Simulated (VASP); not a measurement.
A run of VASP 6.6.1:

INCAR

```
SYSTEM = LaP
  ALGO = Normal
  EDIFF = 1E-7
  ENCUT = 400
  GGA = PE
  ISIF = 2
  ISMEAR = 0
  LASPH = .True.
  LCHARG = .True.
  LELF = .True.
  LREAL = .False.
  LVHAR = .True.
  LWAVE = .False.
  NELM = 80
  PREC = Accurate
  SIGMA = 0.02
```

The input KPOINTS:

```
k-points
0
Gamma
  4 4 4
  0 0 0
```

POSCAR

```
LaP
1.0
    0.0000000000      3.0125000000      3.0125000000
    3.0125000000      0.0000000000      3.0125000000
    3.0125000000      3.0125000000      0.0000000000
La P
1 1
Direct
    0.0000000000      0.0000000000      0.0000000000
    0.5000000000      0.5000000000      0.5000000000
```

Potentials or basis: VASP PAW PBE potentials, release 64 (La_GW, P_GW).

Command:

```sh
$ cat potpaw_PBE.64/La_GW/POTCAR potpaw_PBE.64/P_GW/POTCAR > POTCAR
$ mpirun -np 1 vasp_std > vasp.out
```

Hardware: 1 thread of Intel(R) Xeon(R) Platinum 8488C (Sapphire Rapids) (shared host).

Task: How long does it take, and how much memory?

Result: Run time: 7.9 s on 1 thread of Intel(R) Xeon(R) Platinum 8488C (Sapphire Rapids) (shared host), peak memory 0.16 GiB. Counts: scf iterations 14, k points 8.
